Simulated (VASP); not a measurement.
# NaWO3 (P4/mmm) in VASP: single point with PBEsol

Aim: the single point of NaWO3 with PBEsol.

All numbers are computed with VASP 6.6.1; they aren't measurements. Logs are shortened: lines on timing, memory, paths and dates and some standing lists are left out, and cuts for length are marked.

### Step 1. The cell of the first run

Symmetry: P4/mmm, No. 123, tetragonal system. The conventional cell has a = 3.792 Å, b = 3.792 Å, c = 3.966 Å, α = 90.00°, β = 90.00°, γ = 90.00°. Na (site symmetry 4/mmm) has 12 O at 2.68 to 2.74 Å and 8 W at 3.33 Å within 3.5 Å. W (site symmetry 4/mmm) has 6 O at 1.90 to 1.98 Å within 2.5 Å. O (site symmetry 4/mmm) has 2 W at 1.98 Å and 4 Na at 2.68 Å and 8 O at 2.74 Å within 2.8 Å. Within 2.5 Å of O (site symmetry mmm) lie 2 W at 1.90 Å.

### Step 2. Single point, PBEsol (strain -0.015 along x and y, +0.030 along z)

INCAR reads:

```
  PREC = Accurate
  ENCUT = 1130
  EDIFF = 1E-6
  ISMEAR = 0
  SIGMA = 0.15
  LREAL = F
  LASPH = T
  NELM = 120
  ALGO = Normal
  ISIF = 2
  LWAVE = F
  LCHARG = T
  GGA = PS
  LELF = T
  LVHAR = T
  NBANDS = 28
  GGA_COMPAT = F
```

KPOINTS reads:

```
regular mesh
0
Gamma
  12 12 12
```

POSCAR reads:

```
NaWO3
1.0
    3.7922500000      0.0000000000      0.0000000000
    0.0000000000      3.7922500000      0.0000000000
    0.0000000000      0.0000000000      3.9655000000
Na W O
1 1 3
Direct
    0.0000000000      0.0000000000      0.0000000000
    0.5000000000      0.5000000000      0.5000000000
    0.5000000000      0.5000000000      0.0000000000
    0.0000000000      0.5000000000      0.5000000000
    0.5000000000      0.0000000000      0.5000000000
```

Potentials or basis: VASP PAW PBE potentials, release 64 (Na_sv, W_sv, O).

Launch:

```
> cat potpaw_PBE.64/Na_sv/POTCAR potpaw_PBE.64/W_sv/POTCAR potpaw_PBE.64/O/POTCAR > POTCAR
> mpirun -np 1 vasp_std > vasp.out
```

OUTCAR:

```text
PREC = Accurate
   ENCUT = 1130
   EDIFF = 1E-6
   ISMEAR = 0
   LREAL = F
   LASPH = T
   NELM = 120
   ISIF = 2
   GGA = PS

 ion  position               nearest neighbor table
   1  0.000  0.000  0.000-
   2  0.500  0.500  0.500-   4 1.90   5 1.90   5 1.90   4 1.90   3 1.98   3 1.98
   3  0.500  0.500  0.000-   2 1.98   2 1.98
   4  0.000  0.500  0.500-   2 1.90   2 1.90
   5  0.500  0.000  0.500-   2 1.90   2 1.90

  LATTYP: Found a simple tetragonal cell.
 ALAT       =     3.7922500000
 C/A-ratio  =     1.0456852792

  Lattice vectors:

 A1 = (   3.7922500000,   0.0000000000,   0.0000000000)
 A2 = (   0.0000000000,   3.7922500000,   0.0000000000)
 A3 = (   0.0000000000,   0.0000000000,   3.9655000000)

Analysis of symmetry for initial positions (statically):
=====================================================================
 Subroutine PRICEL returns:
 Original cell was already a primitive cell.

 Routine SETGRP: Setting up the symmetry group for a
 simple tetragonal supercell.

 Subroutine GETGRP returns: Found 16 space group operations
 (whereof 16 operations were pure point group operations)
 out of a pool of 16 trial point group operations.

The static configuration has the point symmetry D_4h.

Analysis of symmetry for dynamics (positions and initial velocities):
=====================================================================
 Subroutine PRICEL returns:
 Original cell was already a primitive cell.

 Routine SETGRP: Setting up the symmetry group for a
 simple tetragonal supercell.

 Subroutine GETGRP returns: Found 16 space group operations
 (whereof 16 operations were pure point group operations)
 out of a pool of 16 trial point group operations.

The dynamic configuration has the point symmetry D_4h.

 Subroutine INISYM returns: Found 16 space group operations
 (whereof 16 operations are pure point group operations),
 and found     1 'primitive' translations

----------------------------------------------------------------------------------------

                                     Primitive cell

[... 90 lines left out ...]
   ISPIN  =      1    spin polarized calculation?
   LNONCOLLINEAR =      F non collinear calculations
   LSORBIT =      F    spin-orbit coupling
   LASPH  =      T    aspherical Exc in radial PAW
   ENCUT  = 1130.0 eV  83.05 Ry    9.11 a.u.  10.39 10.39 10.87*2*pi/ulx,y,z
   NELM   =    120;   NELMIN=  2; NELMDL= -5     # of ELM steps
   EDIFF  = 0.1E-05   stopping-criterion for ELM
   LREAL  =      F    real-space projection
   EDIFFG = 0.1E-04   stopping-criterion for IOM
   NSW    =      0    number of steps for IOM
   IBRION =     -1    ionic relax: 0-MD 1-quasi-New 2-CG
   NFREE  =      0    steps in history (QN), initial steepest desc. (CG)
   ISIF   =      2    stress and relaxation
   ISYM   =      2    0-nonsym 1-usesym 2-fastsym
   POTIM  = 0.5000    time-step for ionic-motion
   TEBEG  =    0.0;   TEEND  =   0.0 temperature during run
   PSTRESS=    0.0 pullay stress
   NELECT =      41.0000    total number of electrons
   NUPDOWN=      -1.0000    fix difference up-down
   EMIN   =  10.00;   EMAX   =-10.00  energy-range for DOS
   EFERMI =   0.00;   METHOD = LEGACY
   ISMEAR =     0;   SIGMA  =   0.15  broadening in eV -4-tet -1-fermi 0-gaus
   EFERMI_NEDOS =   21; number of points for ismear=-14 and -15
   IALGO  =     38    algorithm
   IMIX   =      4    mixing-type and parameters
     AMIX     =   0.40;   BMIX     =  1.00
     AMIX_MAG =   1.60;   BMIX_MAG =  1.00
  volume/ion in A,a.u.               =      11.41        76.97
  Fermi-wavevector in a.u.,A,eV,Ry     =   1.466579  2.771433 29.264149  2.150854
  Thomas-Fermi vector in A             =   2.582300
   LORBIT       =      0    0 simple, 1 ext, 2 COOP (PROOUT), +10 PAW based schemes
   GGA     = PS    functional components
   LHFCALC =     F    Hartree Fock is set to
   AEXX    =    0.0000 exact exchange contribution
   IVDW    =     0    specifies the selected vdW correction
   LEPSILON=     F    determine dielectric tensor
   LRPA    =     F    only Hartree local field effects (RPA)
 non-spin polarized calculation
 Gauss-broadening in eV      SIGMA  =   0.15
  energy-cutoff  :     1130.00
  volume of cell :       57.03
 maximum number of plane-waves:      4964
 NGX is ok and might be reduce to    42
   NGX = 21   NGY = 21   NGZ = 21

 number of electron      40.9999998 magnetization

 Free energy of the ion-electron system (eV)
  ---------------------------------------------------
  ext. energy  EPLUGINS =         0.00000000
  ---------------------------------------------------
  free energy    TOTEN  =       -41.53603160 eV

  energy without entropy =      -41.52570239  energy(sigma->0) =      -41.53086700

 E-fermi :   6.4160     XC(G=0): -11.1020

 val. band max:        6.4086777863   @ k =   0.5000   0.1667   0.1667
 cond. band min:       6.4200739633   @ k =   0.0000   0.0000   0.2500
 fundamental gap:      0.0113961770
 Fermi energy:         6.4159993997

 k-point     1 :       0.0000    0.0000    0.0000
  band No.  band energies     occupation
      1     -69.7126      2.00000
      2     -46.0070      2.00000
      3     -34.0660      2.00000
      4     -34.0660      2.00000
      5     -33.9550      2.00000
      6     -18.1042      2.00000
[... 733 lines left out ...]
     27      15.0316      0.00000
     28      15.8474      0.00000

 [... further k-points ...]

------------------------ aborting loop because EDIFF is reached ----------------------------------------

  FORCE on cell =-STRESS in cart. coord.  units (eV):
  Direction    XX          YY          ZZ          XY          YZ          ZX
  --------------------------------------------------------------------------------------
  -------------------------------------------------------------------------------------
  Total        4.8742832      4.8742832     -2.1460506      0.0000000     -0.0000000      0.0000000
  in kB      136.9397290    136.9397290    -60.2918566      0.0000000     -0.0000000      0.0000000
  external PRESSURE =      71.1958671 kB  Pullay stress =       0.0000000 kB

 VOLUME and BASIS-vectors are now :
 -----------------------------------------------------------------------------
  energy-cutoff  :     1130.00
  volume of cell :       57.03
      direct lattice vectors                 reciprocal lattice vectors
     3.792250000  0.000000000  0.000000000     0.263695695  0.000000000  0.000000000
     0.000000000  3.792250000  0.000000000     0.000000000  0.263695695  0.000000000
     0.000000000  0.000000000  3.965500000     0.000000000  0.000000000  0.252175009

 POSITION                                       TOTAL-FORCE (eV/Angst)
 -----------------------------------------------------------------------------------
      0.00000      0.00000      0.00000         0.000000      0.000000      0.000000
      1.89613      1.89613      1.98275         0.000000      0.000000      0.000000
      1.89613      1.89613      0.00000         0.000000      0.000000      0.000000
      0.00000      1.89613      1.98275         0.000000      0.000000      0.000000
      1.89613      0.00000      1.98275         0.000000      0.000000      0.000000
 -----------------------------------------------------------------------------------
    total drift:                                0.000000     -0.000000      0.000000

  FREE ENERGIE OF THE ION-ELECTRON SYSTEM (eV)
  ---------------------------------------------------
  free  energy   TOTEN  =       -41.5360316018 eV

  energy  without entropy=      -41.5257023940  energy(sigma->0) =      -41.53086700
```

Wall time 6.4 min (1 thread of Intel Xeon 6975P-C (Granite Rapids), shared host); peak memory 0.93 GiB.

Results:

```
Free energy            : -41.5360 eV
Pressure               : 7.1 GPa
Band gap on the k mesh : zero (an odd number of electrons rules out a gap without spin polarisation)
```

Stress tensor (GPa, compression positive):
```
13.69  0.00  0.00
 0.00 13.69  0.00
 0.00  0.00 -6.03
```

Caveat: the cell differs from its parent crystal (strain -0.015 along x and y, +0.030 along z); the stress differs along the axes, from -6 to 14 GPa; the PAW data sets were made with another functional, which shifts forces and pressure a little; spin-orbit coupling is left out, which moves the levels of the heavy elements; an odd number of electrons without spin polarisation forces a metal; a magnetic or distorted state may lie lower.
